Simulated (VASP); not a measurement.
# Gd3In (Pm-3m) in VASP: density of states with LDA

Aim: the density of states of Gd3In with LDA.

Program: VASP 6.6.1. These are calculated values, not measurements. Logs are shortened: lines on timing, memory, paths and dates and some standing lists are left out, and cuts for length are marked.

## (1) The cell of the first run

The structure is cubic, space group Pm-3m (No. 221). Conventional cell: a = 4.890 Å, b = 4.890 Å, c = 4.890 Å, α = 90.00°, β = 90.00°, γ = 90.00°. Within 4.5 Å of Gd (site symmetry 4/mmm) lie 8 Gd at 3.46 Å and 4 In at 3.46 Å. Within 4.5 Å of In (site symmetry m-3m) lie 12 Gd at 3.46 Å.

## (2) Density of states, LDA, collinear spin, ferromagnetic start

POSCAR reads:

```
Gd3In
1.0
    4.8901836400      0.0000000000      0.0000000000
    0.0000000000      4.8901836400      0.0000000000
    0.0000000000      0.0000000000      4.8901836400
Gd In
3 1
Direct
    0.5000000000      0.0000000000      0.5000000000
    0.0000000000      0.5000000000      0.5000000000
    0.5000000000      0.5000000000      0.0000000000
    0.0000000000      0.0000000000      0.0000000000
```

INCAR.step1 reads:

```
SYSTEM = Gd3In
  PREC = Accurate
  ENCUT = 520
  EDIFF = 1E-6
  ISMEAR = -1
  SIGMA = 0.1
  LREAL = .False.
  LASPH = .True.
  NELM = 150
  ALGO = Normal
  ISIF = 2
  LWAVE = .False.
  LCHARG = .True.
  ISPIN = 2
  MAGMOM = 7 7 7 0
  LMAXMIX = 6
  GGA = CA
  NBANDS = 46
```

KPOINTS.step1 reads:

```
regular mesh
0
Gamma
  5 5 5
  0 0 0
```

INCAR.step2 reads:

```
SYSTEM = Gd3In
  PREC = Accurate
  ENCUT = 520
  EDIFF = 1E-6
  ISMEAR = -5
  SIGMA = 0.1
  LREAL = .False.
  LASPH = .True.
  NELM = 150
  ALGO = Normal
  ISIF = 2
  LWAVE = .False.
  LCHARG = .False.
  ISPIN = 2
  MAGMOM = 7 7 7 0
  LORBIT = 10
  LMAXMIX = 6
  GGA = CA
  NBANDS = 46
  NEDOS = 1001
  ICHARG = 11
```

KPOINTS.step2 reads:

```
regular mesh
0
Gamma
  8 8 8
  0 0 0
```

Potentials or basis: VASP PAW PBE potentials, release 64 (Gd, In_d).

The run is started by

```bash
> cat potpaw_PBE.64/Gd/POTCAR potpaw_PBE.64/In_d/POTCAR > POTCAR
> cp INCAR.step1 INCAR
> cp KPOINTS.step1 KPOINTS
> mpirun -np 1 vasp_std > vasp.out
> cp INCAR.step2 INCAR
> cp KPOINTS.step2 KPOINTS
> mpirun -np 1 vasp_std > vasp.out
```

OUTCAR:

```text
SYSTEM = Gd3In
   PREC = Accurate
   ENCUT = 520
   EDIFF = 1E-6
   ISMEAR = -5
   LREAL = .False.
   LASPH = .True.
   NELM = 150
   ISIF = 2
   ISPIN = 2
   LORBIT = 10
   GGA = CA
   ICHARG = 11

 ion  position               nearest neighbor table
   1  0.500  0.000  0.500-   2 3.46   3 3.46   4 3.46   3 3.46   4 3.46   2 3.46   3 3.46   3 3.46
                             2 3.46   4 3.46   4 3.46   2 3.46
   2  0.000  0.500  0.500-   1 3.46   3 3.46   4 3.46   3 3.46   4 3.46   1 3.46   4 3.46   4 3.46
                             1 3.46   3 3.46   3 3.46   1 3.46
   3  0.500  0.500  0.000-   1 3.46   2 3.46   4 3.46   1 3.46   2 3.46   1 3.46   4 3.46   1 3.46
                             2 3.46   4 3.46   2 3.46   4 3.46
   4  0.000  0.000  0.000-   1 3.46   2 3.46   3 3.46   1 3.46   2 3.46   2 3.46   3 3.46   2 3.46
                             1 3.46   3 3.46   1 3.46   3 3.46

  LATTYP: Found a simple cubic cell.
 ALAT       =     4.8901836400

  Lattice vectors:

 A1 = (   4.8901836400,   0.0000000000,   0.0000000000)
 A2 = (   0.0000000000,   4.8901836400,   0.0000000000)
 A3 = (   0.0000000000,   0.0000000000,   4.8901836400)

Analysis of symmetry for initial positions (statically):
=====================================================================
 Subroutine PRICEL returns:
 Original cell was already a primitive cell.

 Routine SETGRP: Setting up the symmetry group for a
 simple cubic supercell.

 Subroutine GETGRP returns: Found 48 space group operations
 (whereof 48 operations were pure point group operations)
 out of a pool of 48 trial point group operations.

The static configuration has the point symmetry O_h .

Analysis of symmetry for dynamics (positions and initial velocities):
=====================================================================
 Subroutine PRICEL returns:
 Original cell was already a primitive cell.

 Routine SETGRP: Setting up the symmetry group for a
 simple cubic supercell.

 Subroutine GETGRP returns: Found 48 space group operations
 (whereof 48 operations were pure point group operations)
 out of a pool of 48 trial point group operations.

The dynamic configuration has the point symmetry O_h .

Analysis of structural, dynamic, and magnetic symmetry:
=====================================================================
 Subroutine PRICEL returns:
 Original cell was already a primitive cell.

 Routine SETGRP: Setting up the symmetry group for a
 simple cubic supercell.

 Subroutine GETGRP returns: Found 48 space group operations
 (whereof 48 operations were pure point group operations)
 out of a pool of 48 trial point group operations.

[... 139 lines left out ...]
  energy-cutoff  :      520.00
  volume of cell :      116.94
 maximum number of plane-waves:      3178

 number of electron      66.9999975 magnetization      22.0398108

 Free energy of the ion-electron system (eV)
  ---------------------------------------------------
  ext. energy  EPLUGINS =         0.00000000
  ---------------------------------------------------
  free energy    TOTEN  =       -39.55055105 eV

  energy without entropy =      -39.55055105  energy(sigma->0) =      -39.55055105

 E-fermi :   3.9542     XC(G=0): -10.6215

 val. band max:        3.9935878532   @ k =   0.5000   0.5000   0.0000
 cond. band min:       3.9274532080   @ k =   0.1250   0.0000   0.0000
 fundamental gap:     -0.0661346452
 Fermi energy:         3.9541745381

 spin component 1

 k-point     1 :       0.0000    0.0000    0.0000
  band No.  band energies     occupation
      1     -40.7854      1.00000
      2     -40.6749      1.00000
      3     -40.6749      1.00000
      4     -18.7121      1.00000
      5     -18.7121      1.00000
      6     -18.7121      1.00000
[... 1141 lines left out ...]
     44       3.7338      1.00827
     45       3.9995      0.23106

 [... further k-points ...]

 spin component 2

 k-point     1 :       0.0000    0.0000    0.0000
  band No.  band energies     occupation
      1     -37.8969      1.00000
      2     -37.7621      1.00000
      3     -37.7621      1.00000
      4     -16.6140      1.00000
      5     -16.6140      1.00000
      6     -16.6140      1.00000
[... 1141 lines left out ...]
     44       4.9600      0.00000
     45       5.1362      0.00000

 [... further k-points ...]

 [bands above 45 left out]

------------------------ aborting loop because EDIFF is reached ----------------------------------------

  FORCE on cell =-STRESS in cart. coord.  units (eV):
  Direction    XX          YY          ZZ          XY          YZ          ZX
  --------------------------------------------------------------------------------------
  -------------------------------------------------------------------------------------
  Total       -9.2640395     -9.2640395     -9.2640395     -0.0000000     -0.0000000     -0.0000000
  in kB     -126.9215815   -126.9215815   -126.9215815     -0.0000000     -0.0000000     -0.0000000
  external PRESSURE =    -126.9215815 kB  Pullay stress =       0.0000000 kB

 VOLUME and BASIS-vectors are now :
 -----------------------------------------------------------------------------
  energy-cutoff  :      520.00
  volume of cell :      116.94
      direct lattice vectors                 reciprocal lattice vectors
     4.890183640  0.000000000  0.000000000     0.204491298  0.000000000  0.000000000
     0.000000000  4.890183640  0.000000000     0.000000000  0.204491298  0.000000000
     0.000000000  0.000000000  4.890183640     0.000000000  0.000000000  0.204491298

 POSITION                                       TOTAL-FORCE (eV/Angst)
 -----------------------------------------------------------------------------------
      2.44509      0.00000      2.44509         0.000000      0.000000      0.000000
      0.00000      2.44509      2.44509         0.000000      0.000000      0.000000
      2.44509      2.44509      0.00000         0.000000      0.000000      0.000000
      0.00000      0.00000      0.00000         0.000000      0.000000      0.000000
 -----------------------------------------------------------------------------------
    total drift:                                0.000000      0.000000      0.000000

  FREE ENERGIE OF THE ION-ELECTRON SYSTEM (eV)
  ---------------------------------------------------
  free  energy   TOTEN  =       -39.5505510494 eV

  energy  without entropy=      -39.5505510494  energy(sigma->0) =      -39.55055105

 total charge

# of ion       s       p       d       f       tot
--------------------------------------------------
    1        2.060   5.535   0.603   6.987  15.186
    2        2.060   5.535   0.603   6.987  15.186
    3        2.060   5.535   0.603   6.987  15.186
    4        0.881   0.793   9.822   0.000  11.497
--------------------------------------------------
tot          7.062  17.399  11.632  20.960  57.053

 magnetization (x)

# of ion       s       p       d       f       tot
--------------------------------------------------
    1        0.010  -0.046   0.224   6.793   6.980
    2        0.010  -0.046   0.224   6.793   6.980
    3        0.010  -0.046   0.224   6.793   6.980
    4       -0.021  -0.026   0.010   0.000  -0.037
--------------------------------------------------
tot          0.008  -0.164   0.681  20.379  20.904
```

OSZICAR.step1:

```text
N       E                     dE             d eps       ncg     rms          rms(c)
DAV:   1     0.667000625250E+03    0.66700E+03   -0.20941E+04  2576   0.711E+03
[... 37 lines left out ...]
DAV:  39    -0.396471661210E+02    0.10985E-04   -0.28302E-05  2880   0.471E-02    0.122E-01
DAV:  40    -0.396471583349E+02    0.77861E-05   -0.65585E-06  2438   0.402E-02    0.968E-02
DAV:  41    -0.396471602104E+02   -0.18755E-05   -0.43577E-06  1838   0.188E-02    0.124E-01
DAV:  42    -0.396471519784E+02    0.82320E-05   -0.55860E-06  2270   0.438E-02    0.717E-02
DAV:  43    -0.396471497331E+02    0.22453E-05   -0.11106E-06  1466   0.217E-02    0.629E-02
DAV:  44    -0.396471471613E+02    0.25717E-05   -0.27647E-06  1840   0.290E-02    0.297E-02
DAV:  45    -0.396471462534E+02    0.90793E-06   -0.22264E-06  1634   0.285E-02
   1 F= -.39647146E+02 E0= -.39521130E+02  d E =-.252033E+00  mag=    22.0398
```

It took 13 min on 1 thread of Intel Xeon Platinum 8259CL at 2.50GHz (Skylake/Cascade Lake), shared host; peak memory 0.38 GiB.

Results:

* Net moment: 22.04 μB per cell
* Site moments: Gd +6.98; In -0.04 μB
* Valence electrons inside the program's atomic spheres: Gd 15.19; In 11.50

Levels at points of the mesh, in eV from the Fermi level:
Spin up:
```tsv
k point	band 42	band 43	band 44	band 45	band 46
(0.00, 0.00, 0.00)	-1.19	-0.91	-0.91	-0.91	1.01
(0.50, 0.00, 0.00)	-0.95	-0.95	-0.48	0.40	1.10
(0.50, 0.50, 0.00)	-1.31	-0.90	0.04	0.04	0.08
(0.50, 0.50, 0.50)	-1.87	-0.41	-0.41	-0.41	1.22
```
Spin down:
```tsv
k point	band 19	band 20	band 21	band 22	band 23	band 24	band 25	band 26
(0.00, 0.00, 0.00)	-2.48	-0.56	-0.56	-0.04	-0.04	-0.04	0.13	0.13
(0.50, 0.00, 0.00)	-3.15	-1.01	-0.55	-0.55	0.04	0.24	0.28	0.35
(0.50, 0.50, 0.00)	-1.96	-1.96	-1.03	-0.25	0.15	0.15	0.30	0.31
(0.50, 0.50, 0.50)	-1.05	-1.05	-1.05	-0.27	-0.27	-0.27	0.21	0.30
```

Caveat: the PAW data sets were made with another functional, which shifts forces and pressure a little; spin-orbit coupling is left out, which moves the levels of the heavy elements; without U or exact exchange the f levels are misplaced, which can shift volumes; tetrahedron occupations give inexact forces and stress in metals.
